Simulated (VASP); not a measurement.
# NaWO3 (Pm-3m) in VASP: notebook, part 2 of 2

VASP 6.6.1. Earlier steps stand in the parts before.

## 3. Single point, PBEsol, collinear spin, zero start

The input, INCAR:

```
SYSTEM = NaWO3
PREC = Accurate ; ENCUT = 520
EDIFF = 1E-7 ; ISMEAR = 0
SIGMA = 0.1 ; LREAL = .FALSE.
LASPH = .TRUE. ; NELM = 150
ALGO = Normal ; ISIF = 2
LWAVE = .FALSE. ; LCHARG = .FALSE.
ISPIN = 2 ; MAGMOM = 0 0 0 0 0
LORBIT = 11 ; LMAXMIX = 4
GGA = PS ; NBANDS = 32
```

The input, KPOINTS:

```
regular mesh
0
G
  6 6 6
  0 0 0
```

The input, POSCAR:

```
NaWO3
1.0
    3.8500000000      0.0000000000      0.0000000000
    0.0000000000      3.8500000000      0.0000000000
    0.0000000000      0.0000000000      3.8500000000
Na W O
1 1 3
Direct
    0.0000000000      0.0000000000      0.0000000000
    0.5000000000      0.5000000000      0.5000000000
    0.5000000000      0.5000000000      0.0000000000
    0.0000000000      0.5000000000      0.5000000000
    0.5000000000      0.0000000000      0.5000000000
```

Potentials or basis: VASP PAW PBE potentials, release 64 (Na_pv, W_sv, O).

Launch:

```
$ cat potpaw_PBE.64/Na_pv/POTCAR potpaw_PBE.64/W_sv/POTCAR potpaw_PBE.64/O/POTCAR > POTCAR
$ mpirun -np 1 vasp_std > vasp.out
```

It took 2 min on 1 thread of Intel Xeon Platinum 8259CL at 2.50GHz (Skylake/Cascade Lake), shared host; peak memory 0.22 GiB.

The run converged. Its results:

| Item | Value |
| --- | --- |
| Free energy | -41.5849 eV |
| Pressure | 6.2 GPa |
| Band gap on the k mesh | none (metal or under the smearing width) |
| Net moment | 0.00 μB per cell |
| Valence electrons inside the program's atomic spheres | Na 6.01; W 12.11; O 5.08 |

Levels at points of the mesh, in eV from the Fermi level:
Spin up:
| k point | band 15 | band 16 | band 17 | band 18 | band 19 | band 20 | band 21 | band 22 | band 23 | band 24 |
| --- | --- | --- | --- | --- | --- | --- | --- | --- | --- | --- |
| (0.00, 0.00, 0.00) | -4.12 | -4.12 | -3.78 | -3.78 | -3.78 | -1.51 | -1.51 | -1.51 | 2.28 | 3.50 |
| (0.50, 0.00, 0.00) | -5.48 | -5.48 | -4.53 | -3.87 | -3.87 | -1.42 | 1.76 | 1.76 | 3.52 | 5.15 |
| (0.50, 0.50, 0.00) | -6.21 | -4.99 | -4.99 | -4.81 | -2.92 | 1.80 | 1.80 | 3.15 | 4.76 | 6.83 |
| (0.50, 0.50, 0.50) | -8.18 | -8.18 | -2.90 | -2.90 | -2.90 | 3.19 | 3.19 | 3.19 | 4.85 | 9.19 |
Spin down:
| k point | band 16 | band 17 | band 18 | band 19 | band 20 | band 21 | band 22 | band 23 |
| --- | --- | --- | --- | --- | --- | --- | --- | --- |
| (0.00, 0.00, 0.00) | -4.12 | -3.78 | -3.78 | -3.78 | -1.51 | -1.51 | -1.51 | 2.28 |
| (0.50, 0.00, 0.00) | -5.48 | -4.53 | -3.87 | -3.87 | -1.42 | 1.76 | 1.76 | 3.52 |
| (0.50, 0.50, 0.00) | -4.99 | -4.99 | -4.81 | -2.92 | 1.80 | 1.80 | 3.15 | 4.76 |
| (0.50, 0.50, 0.50) | -8.18 | -2.90 | -2.90 | -2.90 | 3.19 | 3.19 | 3.19 | 4.85 |

Caveat: the PAW data sets were made with another functional, which shifts forces and pressure a little. The run has no spin-orbit coupling, so splittings on W are missing.

## 4. Single point, PBEsol

This run uses another cell than the first one, of 10.94 Å³/atom, 0.959 times its volume.

The input, INCAR:

```
SYSTEM = NaWO3
ALGO = Normal
EDIFF = 1E-6
ENCUT = 520
GGA = PS
ISIF = 2
ISMEAR = 0
LASPH = .True.
LCHARG = .False.
LREAL = .False.
LWAVE = .False.
NBANDS = 28
NELM = 60
PREC = Accurate
SIGMA = 0.1
```

The input, KPOINTS:

```
k-points
0
Gamma
  10 10 10
  0 0 0
```

Edit POSCAR of step 3 so:

```diff
@@ -2,5 +2,5 @@
 1.0
-    3.8500000000      0.0000000000      0.0000000000
-    0.0000000000      3.8500000000      0.0000000000
-    0.0000000000      0.0000000000      3.8500000000
+    3.7962553396      0.0000000000      0.0000000000
+    0.0000000000      3.7962553396      0.0000000000
+    0.0000000000      0.0000000000      3.7962553396
 Na W O
```

Launch:

```
$ cat potpaw_PBE.64/Na_pv/POTCAR potpaw_PBE.64/W_sv/POTCAR potpaw_PBE.64/O/POTCAR > POTCAR
$ mpirun -np 1 vasp_std > vasp.out
```

It took 2.2 min on 1 thread of Intel Xeon Platinum 8259CL at 2.50GHz (Skylake/Cascade Lake), shared host; peak memory 0.21 GiB.

Results (log left out):

```yaml
Free_energy: -41.4097 eV
Pressure: 17.9 GPa
Band_gap_on_the_k_mesh: none (metal or under the smearing width)
```

Levels at points of the mesh, in eV from the Fermi level:
| k point | band 15 | band 16 | band 17 | band 18 | band 19 | band 20 | band 21 | band 22 | band 23 | band 24 |
| --- | --- | --- | --- | --- | --- | --- | --- | --- | --- | --- |
| (0.00, 0.00, 0.00) | -4.33 | -4.33 | -3.90 | -3.90 | -3.90 | -1.58 | -1.58 | -1.58 | 2.33 | 3.87 |
| (0.50, 0.00, 0.00) | -5.62 | -5.62 | -4.78 | -4.01 | -4.01 | -1.48 | 1.90 | 1.90 | 3.89 | 5.40 |
| (0.50, 0.50, 0.00) | -6.51 | -5.23 | -5.23 | -4.86 | -3.06 | 1.94 | 1.94 | 3.39 | 5.23 | 6.96 |
| (0.50, 0.50, 0.50) | -8.58 | -8.58 | -3.04 | -3.04 | -3.04 | 3.43 | 3.43 | 3.43 | 4.81 | 9.35 |

Caveat: so large a pressure means that the cell lies far from this level's equilibrium, or that cutoff or potentials fall short; the potentials were made for another functional, which shifts forces and pressure; an odd number of electrons without spin polarisation forces a metal; a magnetic or distorted state may lie lower. The run has no spin-orbit coupling, so splittings on W are missing.

## 5. Single point, PBEsol

This run uses another cell than the first one, of 11.29 Å³/atom, 0.989 times its volume.

The input, INCAR:

```
SYSTEM = NaWO3
ALGO = Normal
EDIFF = 1E-6
ENCUT = 520
GGA = PS
ISIF = 2
ISMEAR = 0
LASPH = .TRUE.
LCHARG = .FALSE.
LREAL = .FALSE.
LWAVE = .FALSE.
NBANDS = 28
NELM = 80
PREC = Accurate
SIGMA = 0.1
```

The input, KPOINTS:

```
k-points
0
G
  10 10 10
  0 0 0
```

Edit POSCAR of step 4 so:

```diff
@@ -2,5 +2,5 @@
 1.0
-    3.7962553396      0.0000000000      0.0000000000
-    0.0000000000      3.7962553396      0.0000000000
-    0.0000000000      0.0000000000      3.7962553396
+    3.8362188589      0.0000000000      0.0000000000
+    0.0000000000      3.8362188589      0.0000000000
+    0.0000000000      0.0000000000      3.8362188589
 Na W O
```

Launch:

```
$ cat potpaw_PBE.64/Na_pv/POTCAR potpaw_PBE.64/W_sv/POTCAR potpaw_PBE.64/O/POTCAR > POTCAR
$ mpirun -np 1 vasp_std > vasp.out
```

It took 2.3 min on 1 thread of Intel Xeon Platinum 8259CL at 2.50GHz (Skylake/Cascade Lake), shared host; peak memory 0.22 GiB.

Results (log left out):

- Free energy: -41.5573 eV
- Pressure: 9.0 GPa
- Band gap on the k mesh: none (metal or under the smearing width)

Levels at points of the mesh, in eV from the Fermi level:
| k point | band 17 | band 18 | band 19 | band 20 | band 21 | band 22 |
| --- | --- | --- | --- | --- | --- | --- |
| (0.00, 0.00, 0.00) | -3.80 | -3.80 | -3.80 | -1.51 | -1.51 | -1.51 |
| (0.50, 0.00, 0.00) | -4.58 | -3.90 | -3.90 | -1.42 | 1.81 | 1.81 |
| (0.50, 0.50, 0.00) | -5.04 | -4.81 | -2.94 | 1.85 | 1.85 | 3.23 |
| (0.50, 0.50, 0.50) | -2.92 | -2.92 | -2.92 | 3.27 | 3.27 | 3.27 |

Caveat: the PAW data sets were made with another functional, which shifts forces and pressure a little; an odd number of electrons without spin polarisation forces a metal; a magnetic or distorted state may lie lower. The run has no spin-orbit coupling, so splittings on W are missing.

## 6. Single point, PBEsol

This run uses another cell than the first one, of 11.64 Å³/atom, 1.020 times its volume.

The input, INCAR:

```
PREC = Accurate
ENCUT = 520
EDIFF = 1E-6
ISMEAR = 0
SIGMA = 0.1
LREAL = F
LASPH = T
NELM = 80
ALGO = Normal
ISIF = 2
LWAVE = F
LCHARG = T
GGA = PS
LELF = T
LVHAR = T
NBANDS = 28
```

The input, KPOINTS:

```
regular mesh
0
Gamma
  10 10 10
```

Edit POSCAR of step 5 so:

```diff
@@ -2,5 +2,5 @@
 1.0
-    3.8362188589      0.0000000000      0.0000000000
-    0.0000000000      3.8362188589      0.0000000000
-    0.0000000000      0.0000000000      3.8362188589
+    3.8753666531      0.0000000000      0.0000000000
+    0.0000000000      3.8753666531      0.0000000000
+    0.0000000000      0.0000000000      3.8753666531
 Na W O
```

Potentials or basis: VASP PAW PBE potentials, release 64 (Na_pv, W_sv, O).

Launch:

```
$ cat potpaw_PBE.64/Na_pv/POTCAR potpaw_PBE.64/W_sv/POTCAR potpaw_PBE.64/O/POTCAR > POTCAR
$ mpirun -np 1 vasp_std > vasp.out
```

Wall time 2.1 min (1 thread of Intel Xeon Platinum 8259CL at 2.50GHz (Skylake/Cascade Lake), shared host); peak memory 0.22 GiB.

Results (log left out):

- Free energy: -41.6157 eV
- Pressure: 1.5 GPa
- Band gap on the k mesh: none (metal or under the smearing width)

Levels at points of the mesh, in eV from the Fermi level:
| k point | band 16 | band 17 | band 18 | band 19 | band 20 | band 21 | band 22 | band 23 |
| --- | --- | --- | --- | --- | --- | --- | --- | --- |
| (0.00, 0.00, 0.00) | -4.00 | -3.69 | -3.69 | -3.69 | -1.45 | -1.45 | -1.45 | 2.28 |
| (0.50, 0.00, 0.00) | -5.38 | -4.39 | -3.78 | -3.78 | -1.37 | 1.73 | 1.73 | 3.38 |
| (0.50, 0.50, 0.00) | -4.85 | -4.85 | -4.76 | -2.83 | 1.76 | 1.76 | 3.07 | 4.58 |
| (0.50, 0.50, 0.50) | -7.97 | -2.81 | -2.81 | -2.81 | 3.11 | 3.11 | 3.11 | 4.90 |

Caveat: the PAW data sets were made with another functional, which shifts forces and pressure a little; an odd number of electrons without spin polarisation forces a metal; a magnetic or distorted state may lie lower.

## 7. Summary

| spin | cell | k mesh | gap on the mesh (eV) | pressure (GPa) |
| --- | --- | --- | --- | --- |
| off | Pm-3m, 11.41 Å³/atom | 6 × 6 × 6 | none | 6.2 |
| collinear, zero start | Pm-3m, 11.41 Å³/atom | 6 × 6 × 6 | none | 6.2 |
| off | Pm-3m, 10.94 Å³/atom | 10 × 10 × 10 | none | 17.9 |
| off | Pm-3m, 11.29 Å³/atom | 10 × 10 × 10 | none | 9.0 |
| off | Pm-3m, 11.64 Å³/atom | 10 × 10 × 10 | none | 1.5 |

Alike in all rows: task single point; level PBEsol; potentials or basis VASP PAW PBE potentials, release 64 (Na_pv, W_sv, O); cutoff (eV) 520; smearing gaussian 0.1 eV.

Every run on the cell as given and a fine mesh finds a metal.

Caveats: the PAW data sets were made with another functional, which shifts forces and pressure a little (some runs); an odd number of electrons without spin polarisation forces a metal (some runs); a magnetic or distorted state may lie lower (some runs); so large a pressure means that the cell lies far from this level's equilibrium, or that cutoff or potentials fall short (some runs); the potentials were made for another functional, which shifts forces and pressure (some runs).

Absolute energies hang on the potentials; compare differences alone.
